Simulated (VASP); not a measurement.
# TiCd (P4/nmm) in VASP: notebook, part 2 of 2

VASP 6.6.1. Earlier steps stand in the parts before.

## 3. Electric field gradients, PBEsol (18.12 Å³/atom)

Contents of INCAR:

```
SYSTEM = TiCd
ALGO = Normal ; EDIFF = 1E-8
ENCUT = 520 ; GGA = PS
ISIF = 2 ; ISMEAR = -1
LASPH = .TRUE. ; LCHARG = .FALSE.
LEFG = .TRUE. ; LREAL = .FALSE.
LWAVE = .FALSE. ; NBANDS = 32
NELM = 60 ; PREC = Accurate
SIGMA = 0.08
```

Contents of KPOINTS:

```
k-points
0
G
  11 11 4
  0 0 0
```

Contents of POSCAR:

```
TiCd
1.0
    2.8647519455      0.0000000000      0.0000000000
    0.0000000000      2.8647519455      0.0000000000
    0.0000000000      0.0000000000      8.8329851654
Ti Cd
2 2
Direct
    0.0000000000      0.5000000000      0.6080000000
    0.5000000000      0.0000000000      0.3920000000
    0.0000000000      0.5000000000      0.1300000000
    0.5000000000      0.0000000000      0.8700000000
```

Potentials or basis: VASP PAW PBE potentials, release 64 (Ti_sv, Cd).

On the command line:

```bash
$ cat potpaw_PBE.64/Ti_sv/POTCAR potpaw_PBE.64/Cd/POTCAR > POTCAR
$ mpirun -np 1 vasp_std > vasp.out
```

OUTCAR:

```text
SYSTEM = TiCd
   EDIFF = 1E-8
   ENCUT = 520
   GGA = PS
   ISIF = 2
   ISMEAR = -1
   LASPH = .TRUE.
   LREAL = .FALSE.
   NELM = 60
   PREC = Accurate

 ion  position               nearest neighbor table
   1  0.000  0.500  0.608-   2 2.78   2 2.78   2 2.78   2 2.78   4 3.08   4 3.08   4 3.08   4 3.08

   2  0.500  0.000  0.392-   1 2.78   1 2.78   1 2.78   1 2.78   3 3.08   3 3.08   3 3.08   3 3.08

   3  0.000  0.500  0.130-   4 3.06   4 3.06   4 3.06   4 3.06   2 3.08   2 3.08   2 3.08   2 3.08

   4  0.500  0.000  0.870-   3 3.06   3 3.06   3 3.06   3 3.06   1 3.08   1 3.08   1 3.08   1 3.08

  LATTYP: Found a simple tetragonal cell.
 ALAT       =     2.8647519455
 C/A-ratio  =     3.0833333334

  Lattice vectors:

 A1 = (   2.8647519455,   0.0000000000,   0.0000000000)
 A2 = (   0.0000000000,   2.8647519455,   0.0000000000)
 A3 = (   0.0000000000,   0.0000000000,   8.8329851654)

Analysis of symmetry for initial positions (statically):
=====================================================================
 Subroutine PRICEL returns:
 Original cell was already a primitive cell.

 Routine SETGRP: Setting up the symmetry group for a
 simple tetragonal supercell.

 Subroutine GETGRP returns: Found 16 space group operations
 (whereof  8 operations were pure point group operations)
 out of a pool of 16 trial point group operations.

The static configuration has the point symmetry D_2d.
 The point group associated with its full space group is D_4h.

Analysis of symmetry for dynamics (positions and initial velocities):
=====================================================================
[... 1013 lines left out ...]

  FORCE on cell =-STRESS in cart. coord.  units (eV):
  Direction    XX          YY          ZZ          XY          YZ          ZX
  --------------------------------------------------------------------------------------
  -------------------------------------------------------------------------------------
  Total        0.3320379      0.3320379      0.5142507      0.0000000      0.0000000      0.0000000
  in kB        7.3386590      7.3386590     11.3659022      0.0000000      0.0000000      0.0000000
  external PRESSURE =       8.6810734 kB  Pullay stress =       0.0000000 kB

 VOLUME and BASIS-vectors are now :
 -----------------------------------------------------------------------------
  energy-cutoff  :      520.00
  volume of cell :       72.49
      direct lattice vectors                 reciprocal lattice vectors
     2.864751946  0.000000000  0.000000000     0.349070362  0.000000000  0.000000000
     0.000000000  2.864751946  0.000000000     0.000000000  0.349070362  0.000000000
     0.000000000  0.000000000  8.832985165     0.000000000  0.000000000  0.113212009

 POSITION                                       TOTAL-FORCE (eV/Angst)
 -----------------------------------------------------------------------------------
      0.00000      1.43238      5.37045         0.000000      0.000000      0.278339
      1.43238      0.00000      3.46253         0.000000      0.000000     -0.278339
      0.00000      1.43238      1.14829         0.000000      0.000000      0.252492
      1.43238      0.00000      7.68470        -0.000000      0.000000     -0.252492
 -----------------------------------------------------------------------------------
    total drift:                                0.000000      0.000000      0.000000

  FREE ENERGIE OF THE ION-ELECTRON SYSTEM (eV)
  ---------------------------------------------------
  free  energy   TOTEN  =       -19.4307642939 eV

  energy  without entropy=      -19.3766608592  energy(sigma->0) =      -19.40371258

 Electric field gradients (V/A^2)
---------------------------------------------------------------------
 ion       V_xx      V_yy      V_zz      V_xy      V_xz      V_yz
---------------------------------------------------------------------
   1       1.250     1.250    -2.499     0.000     0.000    -0.000
   2       1.250     1.250    -2.499    -0.000     0.000    -0.000
   3      19.928    19.928   -39.856     0.000    -0.000    -0.000
   4      19.928    19.928   -39.856     0.000    -0.000    -0.000
---------------------------------------------------------------------

 Electric field gradients after diagonalization (V/A^2)
 (convention: |V_zz| > |V_xx| > |V_yy|)
----------------------------------------------------------------------
 ion       V_xx      V_yy      V_zz     asymmetry (V_yy - V_xx)/ V_zz
----------------------------------------------------------------------
   1       1.250     1.250    -2.499       0.000
   2       1.250     1.250    -2.499       0.000
   3      19.928    19.928   -39.856       0.000
   4      19.928    19.928   -39.856       0.000
----------------------------------------------------------------------

           NMR quadrupolar parameters

 Cq : quadrupolar parameter    Cq=e*Q*V_zz/h
 eta: asymmetry parameters     (V_yy - V_xx)/ V_zz
 Q  : nuclear electric quadrupole moment in mb (millibarn)
----------------------------------------------------------------------
 ion       Cq(MHz)       eta       Q (mb)
----------------------------------------------------------------------
   1      -0.006       0.000       1.000
   2      -0.006       0.000       1.000
   3      -0.096       0.000       1.000
   4      -0.096       0.000       1.000
----------------------------------------------------------------------
```

OSZICAR:

```text
N       E                     dE             d eps       ncg     rms          rms(c)
DAV:   1     0.563962539294E+03    0.56396E+03   -0.24737E+04  4032   0.177E+03
DAV:   2     0.274536646027E+02   -0.53651E+03   -0.51754E+03  4224   0.521E+02
DAV:   3    -0.198675520078E+02   -0.47321E+02   -0.46022E+02  6464   0.141E+02
DAV:   4    -0.227377908222E+02   -0.28702E+01   -0.28503E+01  5080   0.287E+01
DAV:   5    -0.228942333244E+02   -0.15644E+00   -0.15643E+00  5464   0.466E+00    0.134E+01
DAV:   6    -0.196142467313E+02    0.32800E+01   -0.91810E+00  4464   0.255E+01    0.689E+00
DAV:   7    -0.194521285960E+02    0.16212E+00   -0.15477E+00  5120   0.852E+00    0.298E+00
DAV:   8    -0.194476520318E+02    0.44766E-02   -0.23076E-01  5240   0.327E+00    0.230E+00
DAV:   9    -0.194297371110E+02    0.17915E-01   -0.58818E-02  5552   0.204E+00    0.374E-01
DAV:  10    -0.194306076582E+02   -0.87055E-03   -0.10503E-02  4520   0.698E-01    0.103E-01
DAV:  11    -0.194307323842E+02   -0.12473E-03   -0.98462E-04  5712   0.199E-01    0.480E-02
DAV:  12    -0.194307644901E+02   -0.32106E-04   -0.80282E-05  5352   0.584E-02    0.317E-02
DAV:  13    -0.194307632186E+02    0.12715E-05   -0.13122E-05  5664   0.315E-02    0.854E-03
DAV:  14    -0.194307641693E+02   -0.95066E-06   -0.24210E-06  4512   0.105E-02    0.113E-03
DAV:  15    -0.194307641887E+02   -0.19410E-07   -0.12143E-07  4712   0.253E-03    0.984E-04
DAV:  16    -0.194307643005E+02   -0.11182E-06   -0.27223E-08  3576   0.957E-04    0.144E-04
DAV:  17    -0.194307642939E+02    0.65829E-08   -0.15553E-09  2240   0.252E-04
   1 F= -.19430764E+02 E0= -.19403713E+02  d E =-.541034E-01
```

stdout:

```text
POSCAR found type information on POSCAR TiCd
 POSCAR found :  2 types and       4 ions
 scaLAPACK will be used
 -----------------------------------------------------------------------------
|                                                                             |
|                                                                             |
|     You enforced a specific xc type in the INCAR file but a different       |
|     I HOPE YOU KNOW WHAT YOU ARE DOING!                                     |
|                                                                             |
 -----------------------------------------------------------------------------

 LDA part: xc-table for (Slater+PW92), standard interpolation
 POSCAR, INCAR and KPOINTS ok, starting setup
 FFT: planning ... GRIDC
 FFT: planning ... GRID_SOFT
 FFT: planning ... GRID
 WAVECAR not read
 entering main loop
ion   1

ion   2

ion   3

ion   4
```

It took 2.9 min on 1 thread of Intel Xeon 6975P-C (Granite Rapids), shared host; peak memory 0.27 GiB.

Results:

| Item | Value |
| --- | --- |
| Free energy | -19.4308 eV |
| Pressure | 0.9 GPa |
| Largest force | 0.278 eV/Å |
| Band gap on the k mesh | zero (bands 24 and 25 overlap by 0.59 eV) |
| Largest electric field gradient by atom | Ti -2.5; Cd -39.9 V/Å² |

Forces on the atoms (eV/Å):
```
Ti   0.000  0.000  0.278
Ti   0.000  0.000 -0.278
Cd   0.000  0.000  0.252
Cd   0.000  0.000 -0.252
```

Levels at points of the mesh, in eV from the Fermi level:
| k point | band 21 | band 22 | band 23 | band 24 | band 25 | band 26 | band 27 | band 28 |
| --- | --- | --- | --- | --- | --- | --- | --- | --- |
| (0.00, 0.00, 0.00) | -4.98 | -2.02 | -1.57 | -0.31 | 0.05 | 1.24 | 1.24 | 2.20 |
| (0.00, 0.00, 0.50) | -3.41 | -2.74 | -1.57 | -0.94 | 0.05 | 1.25 | 1.25 | 2.10 |

Electric field gradients, principal values (V/Å²):
| atom | least | middle | greatest (by size) |
| --- | --- | --- | --- |
| 1 Ti | 1.250 | 1.250 | -2.499 |
| 2 Ti | 1.250 | 1.250 | -2.499 |
| 3 Cd | 19.928 | 19.928 | -39.856 |
| 4 Cd | 19.928 | 19.928 | -39.856 |

Caveat: without QUAD_EFG the Cq values of the log hold for a quadrupole moment of 1 mb, not for the nuclei; the PAW data sets were made with another functional, which shifts forces and pressure a little.
